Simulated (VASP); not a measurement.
# Gallium with PBEsol: from relaxation to properties, part 2 of 5

What structure does Gallium take at this level, and what are its properties? The start is a cell from a database of measured crystal structures.

VASP 6.6.1; PBEsol; plane waves and PAW (Ga_d).

Still holding for the runs below: The k-mesh is coarse for a metal.

So far. Step 2 (Relaxing cell and atoms (PBEsol)): It ends with a largest force of 0.005 eV/Å and a pressure of -0.02 GPa. The volume lies -3.3 % from that of the database's start, which holds the thermal and zero-point expansion of its experiment. The relaxed cell has a, b, c = 4.513, 7.519, 4.470 Å (conventional setting).

### 3. Second relaxation

The basis stayed that of the start cell while the cell moved. A rerun from the cell reached resets it; the error of the finite cutoff stays. The mesh changes with the cell too.

The input, INCAR:

```
SYSTEM = Ga
PREC = Accurate
ENCUT = 400
EDIFF = 1E-06
NELM = 100
ISMEAR = 1
SIGMA = 0.2
LREAL = .FALSE.
ALGO = Normal
GGA = PS
NBANDS = 32
LORBIT = 11
LWAVE = .FALSE.
LCHARG = .FALSE.
KPAR = 4
IBRION = 2
NSW = 60
ISIF = 3
EDIFFG = -0.01
```

The input, POSCAR:

```
Ga
1.0
    2.2564251553     -3.7592904492      0.0000000000
    2.2564251553      3.7592904492      0.0000000000
    0.0000000000      0.0000000000      4.4696481004
Ga
4
Direct
    0.8428779596      0.1571220404      0.0874078285
    0.6571220404      0.3428779596      0.5874078285
    0.1571220404      0.8428779596      0.9125921715
    0.3428779596      0.6571220404      0.4125921715
```

The input, KPOINTS:

```
Automatic mesh
0
Gamma
5 5 5
0 0 0
```

PAW data sets: Ga_d (PBE family, release 64).

The run is started by

```
> mpirun -np 4 vasp_std
```

The log of the run:

```text
[banner, memory and clock lines left out]
running    4 mpi-ranks, on    1 nodes
 distrk:  each k-point on    1 cores,    4 groups
 distr:  one band on    1 cores,    1 groups

 POSCAR found type information on POSCAR Ga
 POSCAR found :  1 types and       4 ions
 [... a notice as in an earlier step ...]

 LDA part: xc-table for (Slater+PW92), standard interpolation
 POSCAR, INCAR and KPOINTS ok, starting setup
 FFT: planning ... GRIDC
 FFT: planning ... GRID_SOFT
 FFT: planning ... GRID
 WAVECAR not read
 entering main loop
       N       E                     dE             d eps       ncg     rms          rms(c)
DAV:   1     0.326143584228E+03    0.32614E+03   -0.22479E+04  1760   0.267E+03
DAV:   2     0.238485513059E+02   -0.30230E+03   -0.29686E+03  1792   0.500E+02
DAV:   3    -0.126554891582E+02   -0.36504E+02   -0.36244E+02  2000   0.140E+02
DAV:   4    -0.136237520025E+02   -0.96826E+00   -0.96728E+00  1928   0.276E+01
DAV:   5    -0.136439870065E+02   -0.20235E-01   -0.20234E-01  2136   0.397E+00    0.277E+00
DAV:   6    -0.134769933703E+02    0.16699E+00   -0.35661E-01  2144   0.852E+00    0.142E+00
DAV:   7    -0.134418889111E+02    0.35104E-01   -0.79185E-02  2504   0.312E+00    0.369E-01
DAV:   8    -0.134382791731E+02    0.36097E-02   -0.15876E-02  1968   0.143E+00    0.450E-02
DAV:   9    -0.134383692657E+02   -0.90093E-04   -0.10374E-03  1984   0.360E-01    0.247E-02
DAV:  10    -0.134383726267E+02   -0.33610E-05   -0.23015E-04  2048   0.183E-01    0.568E-03
DAV:  11    -0.134383717918E+02    0.83491E-06   -0.39647E-05  2048   0.801E-02    0.436E-03
DAV:  12    -0.134383714954E+02    0.29640E-06   -0.65378E-06  2016   0.287E-02
   1 F= -.13438371E+02 E0= -.13437306E+02  d E =-.134384E+02
 curvature:   0.00 expect dE= 0.000E+00 dE for cont linesearch  0.000E+00
 trial: gam= 0.00000 g(F)=  0.107E-02 g(S)=  0.880E-03 ort = 0.000E+00 (trialstep = 0.100E+01)
 search vector abs. value=  0.195E-02
 bond charge predicted
       N       E                     dE             d eps       ncg     rms          rms(c)
DAV:   1    -0.134461433434E+02   -0.77716E-02   -0.32064E-01  2152   0.463E+00    0.549E-01
DAV:   2    -0.134413730924E+02    0.47703E-02   -0.28283E-02  2032   0.228E+00    0.270E-01
DAV:   3    -0.134395628656E+02    0.18102E-02   -0.33423E-03  2736   0.588E-01    0.710E-02
DAV:   4    -0.134394631059E+02    0.99760E-04   -0.79935E-04  1784   0.228E-01    0.139E-02
DAV:   5    -0.134394595370E+02    0.35689E-05   -0.69578E-05  2024   0.748E-02    0.505E-03
DAV:   6    -0.134394596160E+02   -0.79024E-07   -0.58948E-06  1976   0.232E-02
   2 F= -.13439460E+02 E0= -.13438166E+02  d E =-.108812E-02
[... from here on, the cycles between the ionic steps are left out ...]
   3 F= -.13439461E+02 E0= -.13438165E+02  d E =-.108934E-02
   4 F= -.13439571E+02 E0= -.13438205E+02  d E =-.109796E-03
   5 F= -.13439591E+02 E0= -.13438141E+02  d E =-.129814E-03
   6 F= -.13439601E+02 E0= -.13438178E+02  d E =-.140401E-03
   7 F= -.13439638E+02 E0= -.13438192E+02  d E =-.364929E-04
   8 F= -.13439641E+02 E0= -.13438191E+02  d E =-.400723E-04
   9 F= -.13439651E+02 E0= -.13438215E+02  d E =-.948839E-05
 trial-energy change:   -0.000009  1 .order   -0.000012   -0.000045    0.000020
 step:   0.7104(harm=  0.7104)  dis= 0.00050  next Energy=   -13.439657 (dE=-0.155E-04)
 bond charge predicted
       N       E                     dE             d eps       ncg     rms          rms(c)
DAV:   1    -0.134396906517E+02   -0.39503E-04   -0.14346E-03  2072   0.364E-01    0.413E-02
DAV:   2    -0.134396603173E+02    0.30334E-04   -0.15645E-04  2128   0.163E-01    0.183E-02
DAV:   3    -0.134396523677E+02    0.79496E-05   -0.16863E-05  2856   0.384E-02    0.519E-03
DAV:   4    -0.134396514561E+02    0.91164E-06   -0.18772E-06  1208   0.122E-02
  10 F= -.13439651E+02 E0= -.13438211E+02  d E =-.101471E-04
 curvature:  -0.65 expect dE=-0.112E-04 dE for cont linesearch -0.280E-05
 trial: gam=-0.00310 g(F)=  0.953E-05 g(S)=  0.755E-05 ort = 0.186E-04 (trialstep = 0.965E+00)
 search vector abs. value=  0.170E-04
 reached required accuracy - stopping structural energy minimisation
```

The job ended after 25 s (4 MPI ranks of Intel Xeon 6975P-C (Granite Rapids), shared host; peak memory 0.79 GiB; 97 s of CPU time).

OUTCAR, selected parts (step 3):

```text
  LATTYP: Found a base centered orthorhombic cell.
 ALAT       =     4.5128503106
 B/A-ratio  =     1.6660381756
 C/A-ratio  =     0.9904268462

 Found     27 irreducible k-points:

   ENCUT  =  400.0 eV  29.40 Ry    5.42 a.u.   7.15  7.15  7.29*2*pi/ulx,y,z

   NELECT =      52.0000    total number of electrons

 E-fermi :   5.1427

 k-point     1 :       0.0000    0.0000    0.0000
  band No.  band energies     occupation
    ...
     22       0.9371      2.00000
     23       1.3683      2.00000
     24       3.3332      2.00000
     25       3.4041      2.00000
     26       4.5450      2.00020
     27       6.0151     -0.00000
     28       6.1981     -0.00000
     29       6.3566     -0.00000
     30      10.3762      0.00000
     31      10.6969      0.00000
    ...

 k-point     2 :       0.2000    0.0000    0.0000
  band No.  band energies     occupation
    ...
     22       0.0815      2.00000
     23       1.3667      2.00000
     24       1.6102      2.00000
     25       3.7276      2.00000
     26       4.2315      2.00000
     27       6.3775     -0.00000
     28       7.7281     -0.00000
     29       8.3696     -0.00000
     30       8.5891     -0.00000
     31       9.5737      0.00000
    ...

  Total        0.0066673      0.0108948     -0.0215135      0.0000000      0.0000000      0.0000000
  in kB        0.1411990      0.2307289     -0.4556099      0.0000000      0.0000000      0.0000000
  external PRESSURE =      -0.0278940 kB  Pullay stress =       0.0000000 kB

  energy-cutoff  :      400.00
  volume of cell :       75.65
      direct lattice vectors                 reciprocal lattice vectors
     2.248389812 -3.756075811 -0.000000000     0.222381367 -0.133117654 -0.000000000
     2.248389812  3.756075811  0.000000000     0.222381367  0.133117654  0.000000000
     0.000000000 -0.000000000  4.479118499     0.000000000 -0.000000000  0.223258215

 POSITION                                       TOTAL-FORCE (eV/Angst)
 -----------------------------------------------------------------------------------
      2.24839     -2.58090      0.38848         0.000000      0.004528     -0.005375
      2.24839     -1.17518      2.62803         0.000000     -0.004528     -0.005375
      2.24839      2.58090      4.09064         0.000000     -0.004528      0.005375
      2.24839      1.17518      1.85108         0.000000      0.004528      0.005375
 -----------------------------------------------------------------------------------
    total drift:                               -0.000000     -0.000000     -0.000000

  FREE ENERGIE OF THE ION-ELECTRON SYSTEM (eV)
  ---------------------------------------------------
  free  energy   TOTEN  =       -13.4396514561 eV

  energy  without entropy=      -13.4353309915  energy(sigma->0) =      -13.43821130

 total charge
# of ion       s       p       d       tot
------------------------------------------
    1        0.952   0.740   9.961  11.654
    2        0.952   0.740   9.961  11.654
    3        0.952   0.740   9.961  11.654
    4        0.952   0.740   9.961  11.654
--------------------------------------------------
tot          3.808   2.961  39.845  46.614

[... 5 parts as in an earlier step ...]

[... 7 further parts left out ...]
```

Step by step:

```tsv
step	energy less that of the first step (eV)	largest force (eV/Å)	pressure (GPa)	volume (Å³)
1	0.0000	0.0746	-0.17	75.83
2	-0.0011	0.0109	0.11	75.61
3	-0.0011	0.0091	0.00	75.61
4	-0.0012	0.0113	-0.02	75.61
5	-0.0012	0.0140	-0.02	75.62
6	-0.0012	0.0149	-0.01	75.62
7	-0.0013	0.0066	0.07	75.61
8	-0.0013	0.0065	0.05	75.61
9	-0.0013	0.0069	-0.09	75.67
10	-0.0013	0.0070	0.00	75.65
```

```tsv
conventional cell, symmetrised	before	after	change
a (Å)	4.513	4.497	-0.4 %
b (Å)	7.519	7.512	-0.1 %
c (Å)	4.470	4.479	+0.2 %
volume (Å³/atom)	18.96	18.91	-0.2 %
```

The relaxed structure:

```xyz
4
Lattice="2.2484 -3.7561 0.0000 2.2484 3.7561 0.0000 0.0000 0.0000 4.4791" Properties=species:S:1:pos:R:3 pbc="T T T"
Ga    2.2484   -2.5809    0.3885
Ga    2.2484   -1.1752    2.6280
Ga    2.2484    2.5809    4.0906
Ga    2.2484    1.1752    1.8511
```

Numbers from this step:

```
free energy (TOTEN)             : -13.44 eV
energy at zero smearing         : -13.44 eV
Fermi energy                    : 5.143 eV
pressure                        : -0.002789 GPa
SCF cycles over all ionic steps : 52
```

It ends with a largest force of 0.007 eV/Å and a pressure of 0.00 GPa.

### 4. Density, ELF and potential (PBEsol)

A single point on the relaxed cell gives a clean self-consistent state, with density, ELF and potential written out.

Edit INCAR of step 3 so:

```diff
@@ -13,7 +13,5 @@
 LWAVE = .FALSE.
-LCHARG = .FALSE.
-KPAR = 4
-IBRION = 2
-NSW = 60
-ISIF = 3
-EDIFFG = -0.01
+LCHARG = .TRUE.
+ISIF = 2
+LELF = .TRUE.
+LVHAR = .TRUE.
```

The input, POSCAR:

```
Ga
1.0
    2.2483898121     -3.7560758114      0.0000000000
    2.2483898121      3.7560758114      0.0000000000
    0.0000000000      0.0000000000      4.4791184990
Ga
4
Direct
    0.8435631203      0.1564368797      0.0867302800
    0.6564368797      0.3435631203      0.5867302800
    0.1564368797      0.8435631203      0.9132697200
    0.3435631203      0.6564368797      0.4132697200
```

KPOINTS is that of step 3.

The run is started by

```
> mpirun -np 4 vasp_std
```

The log of the run:

```text
[banner, memory and clock lines left out]
running    4 mpi-ranks, on    1 nodes
 distrk:  each k-point on    4 cores,    1 groups
 distr:  one band on    1 cores,    4 groups

 POSCAR found type information on POSCAR Ga
 POSCAR found :  1 types and       4 ions
 [... a notice as in an earlier step ...]

 LDA part: xc-table for (Slater+PW92), standard interpolation
 POSCAR, INCAR and KPOINTS ok, starting setup
 FFT: planning ... GRIDC
 FFT: planning ... GRID_SOFT
 FFT: planning ... GRID
 WAVECAR not read
 entering main loop
       N       E                     dE             d eps       ncg     rms          rms(c)
DAV:   1     0.327215148215E+03    0.32722E+03   -0.22373E+04  1760   0.269E+03
DAV:   2     0.234043774192E+02   -0.30381E+03   -0.29771E+03  1808   0.503E+02
DAV:   3    -0.126375799440E+02   -0.36042E+02   -0.35844E+02  1880   0.140E+02
DAV:   4    -0.136253136175E+02   -0.98773E+00   -0.98298E+00  2040   0.277E+01
DAV:   5    -0.136457576529E+02   -0.20444E-01   -0.20442E-01  2016   0.400E+00    0.278E+00
DAV:   6    -0.134779985150E+02    0.16776E+00   -0.35844E-01  2128   0.854E+00    0.143E+00
DAV:   7    -0.134426104828E+02    0.35388E-01   -0.80086E-02  2424   0.313E+00    0.369E-01
DAV:   8    -0.134390220519E+02    0.35884E-02   -0.16492E-02  2016   0.145E+00    0.452E-02
DAV:   9    -0.134391125725E+02   -0.90521E-04   -0.10578E-03  2040   0.365E-01    0.250E-02
DAV:  10    -0.134391145543E+02   -0.19818E-05   -0.22952E-04  2104   0.183E-01    0.533E-03
DAV:  11    -0.134391142349E+02    0.31932E-06   -0.39038E-05  2000   0.795E-02    0.471E-03
DAV:  12    -0.134391137890E+02    0.44597E-06   -0.72451E-06  2056   0.313E-02
   1 F= -.13439114E+02 E0= -.13437673E+02  d E =-.432100E-02
```

Elapsed: 6 s, on 4 MPI ranks; peak memory 0.46 GiB.

From OUTCAR (step 4):

```text
  LATTYP: Found a base centered orthorhombic cell.
 ALAT       =     4.4967796242
 B/A-ratio  =     1.6705625471
 C/A-ratio  =     0.9960724948

 Found     27 irreducible k-points:

   ENCUT  =  400.0 eV  29.40 Ry    5.42 a.u.   7.14  7.14  7.30*2*pi/ulx,y,z

   NELECT =      52.0000    total number of electrons

 E-fermi :   5.1427

 k-point     1 :       0.0000    0.0000    0.0000
  band No.  band energies     occupation
    ...
     22       0.9371      2.00000
     23       1.3682      2.00000
     24       3.3332      2.00000
     25       3.4041      2.00000
     26       4.5450      2.00020
     27       6.0151     -0.00000
     28       6.1981     -0.00000
     29       6.3566     -0.00000
     30      10.3762      0.00000
     31      10.6969      0.00000
    ...

 k-point     2 :       0.2000   -0.0000    0.0000
  band No.  band energies     occupation
    ...
     22       0.0815      2.00000
     23       1.3667      2.00000
     24       1.6102      2.00000
     25       3.7276      2.00000
     26       4.2315      2.00000
     27       6.3775     -0.00000
     28       7.7281     -0.00000
     29       8.3696     -0.00000
     30       8.5891     -0.00000
     31       9.5737      0.00000
    ...

  Total       -0.0039742      0.0043409     -0.0289316      0.0000000     -0.0000000      0.0000000
  in kB       -0.0841652      0.0919317     -0.6127088      0.0000000     -0.0000000      0.0000000
  external PRESSURE =      -0.2016475 kB  Pullay stress =       0.0000000 kB

  energy-cutoff  :      400.00
  volume of cell :       75.65
      direct lattice vectors                 reciprocal lattice vectors
     2.248389812 -3.756075811  0.000000000     0.222381367 -0.133117654  0.000000000
     2.248389812  3.756075811  0.000000000     0.222381367  0.133117654  0.000000000
     0.000000000  0.000000000  4.479118499     0.000000000  0.000000000  0.223258215

 POSITION                                       TOTAL-FORCE (eV/Angst)
 -----------------------------------------------------------------------------------
      2.24839     -2.58090      0.38848         0.000000      0.004902     -0.005188
      2.24839     -1.17518      2.62803         0.000000     -0.004902     -0.005188
      2.24839      2.58090      4.09064         0.000000     -0.004902      0.005188
      2.24839      1.17518      1.85108         0.000000      0.004902      0.005188
 -----------------------------------------------------------------------------------
    total drift:                               -0.000000      0.000000     -0.000000

  FREE ENERGIE OF THE ION-ELECTRON SYSTEM (eV)
  ---------------------------------------------------
  free  energy   TOTEN  =       -13.4391137890 eV

  energy  without entropy=      -13.4347927889  energy(sigma->0) =      -13.43767346

[... 5 parts as in an earlier step ...]

[... 7 further parts left out ...]
```

This step gave:

- SCF cycles: 12
- pressure: -0.02016 GPa

Valence electrons inside each PAW sphere by angular momentum. Sphere charges, by row:

```tsv
atom	s (e)	p (e)	d (e)	tot (e)
Ga1	0.952	0.74	9.961	11.65
Ga2	0.952	0.74	9.961	11.65
Ga3	0.952	0.74	9.961	11.65
Ga4	0.952	0.74	9.961	11.65
```

ELF in the bc plane of the conventional cell at fractional x = 0.000, with atoms of Ga within 0.2 Å of it. It is the smooth field of the valence electrons, not physical close to the nuclei.

Values, 7 rows by 16 columns, each cell a mean:
```
0.55 0.39 0.29 0.33 0.42 0.43 0.29 0.15 0.07 0.09 0.23 0.30 0.18 0.10 0.14 0.41
0.37 0.29 0.31 0.39 0.38 0.30 0.30 0.31 0.29 0.22 0.28 0.36 0.33 0.24 0.26 0.34
0.10 0.09 0.22 0.29 0.19 0.11 0.15 0.39 0.54 0.40 0.33 0.38 0.45 0.42 0.32 0.20
0.06 0.16 0.33 0.36 0.27 0.16 0.25 0.48 0.54 0.28 0.13 0.17 0.31 0.32 0.17 0.07
0.21 0.30 0.37 0.44 0.42 0.36 0.35 0.48 0.43 0.24 0.13 0.17 0.30 0.27 0.14 0.12
0.40 0.27 0.17 0.23 0.33 0.29 0.17 0.18 0.27 0.31 0.34 0.40 0.42 0.36 0.33 0.43
0.52 0.24 0.11 0.13 0.29 0.29 0.14 0.06 0.08 0.20 0.36 0.40 0.32 0.22 0.30 0.50
```
Columns run along b (7.5 Å), rows up along c (4.5 Å), edges of the conventional cell, whose origin can differ from the input's. Atoms in or near the plane, at fractional coordinates: Ga at (0.16, 0.09), Ga at (0.34, 0.59), Ga at (0.84, 0.91), Ga at (0.66, 0.41).

Electrostatic potential energy in the bc plane of the conventional cell at fractional x = 0.000, with atoms of Ga within 0.2 Å of it. With pseudopotentials it is smooth inside the atoms' cores, unlike the true potential.

Ten even steps from '_' (-49 eV) to '@' (4 eV), each cell a mean:
```
%%##==--==##@@@@@@@@@@@@@@@@@@**::____::**
@@@@%%##%%%%%%@@@@@@@@@@@@@@@@**::____--##
@@@@@@@@@@%%**++**%%@@@@@@@@@@%%++----++%%
@@@@@@@@%%++::..::**%%@@@@@@@@%%%%####%%@@
@@@@@@@@%%==______==%%%%##****##%%@@@@@@@@
@@@@@@@@%%==..__..++%%##==::::==##@@@@@@@@
@@@@@@@@@@##==--==##%%**::____::**@@@@@@@@
@@@@@@%%%%%%%%##%%@@@@**::____::**@@@@@@@@
@@%%**++**%%@@@@@@@@@@%%++----++%%@@@@@@@@
%%**::..::++%%@@@@@@@@@@%%####%%%%@@@@@@@@
%%==______==%%@@@@@@@@@@@@@@@@%%##****##@@
%%==..__..==%%@@@@@@@@@@@@@@@@##==::::==##
```
Columns run along b (7.5 Å; values clipped at the 3rd and 97th percentile), rows up along c (4.5 Å), edges of the conventional cell, whose origin can differ from the input's. Atoms in or near the plane, at fractional coordinates: Ga at (0.16, 0.09), Ga at (0.34, 0.59), Ga at (0.84, 0.91), Ga at (0.66, 0.41).

Valence density in the bc plane of the conventional cell at fractional x = 0.000, with atoms of Ga within 0.2 Å of it. It is the smooth field of the valence electrons, not physical close to the nuclei.

Values in e/Å³, 7 rows by 16 columns, each cell a mean:
```
 0  1  2  1  0  0  0  0  0  0  0  0  5 13  8  1
 0  0  0  0  1  2  1  0  0  0  0  0  1  3  2  0
 0  0  0  0  4 12  7  1  0  0  1  1  0  0  0  0
 0  0  0  0  2  7  4  1  0  4 10  6  1  0  0  0
 0  0  0  0  0  0  0  0  0  3  9  6  1  0  0  0
 0  2  6  4  1  0  0  0  0  0  1  0  0  0  0  0
 0  4 12  8  1  0  0  0  0  0  0  0  1  4  2  0
```
Columns run along b (7.5 Å), rows up along c (4.5 Å), edges of the conventional cell, whose origin can differ from the input's. Atoms in or near the plane, at fractional coordinates: Ga at (0.16, 0.09), Ga at (0.34, 0.59), Ga at (0.84, 0.91), Ga at (0.66, 0.41).

In this run the pressure is -0.02 GPa, small enough to go on.

(Continued in part 3 of 5.)

[Lines on the potential files, build, host, timing and source positions are cut from VASP's logs without a mark.]

[Logs are printed without paths, hosts, clocks, repeated set-up lines and the standing remarks that a program may print on its own settings, such as how far it seeks lower states.]

[Hosts, paths, dates, database ids (printed as entryN), source tags and the programs' standing remarks are cut or masked in the printed files.]

[A measured line is paired with the nearest computed mode of its activity, which favours agreement.]

[In band tables of VASP the shares of atoms and orbitals are scaled to a sum of 1 inside the atoms' spheres.]
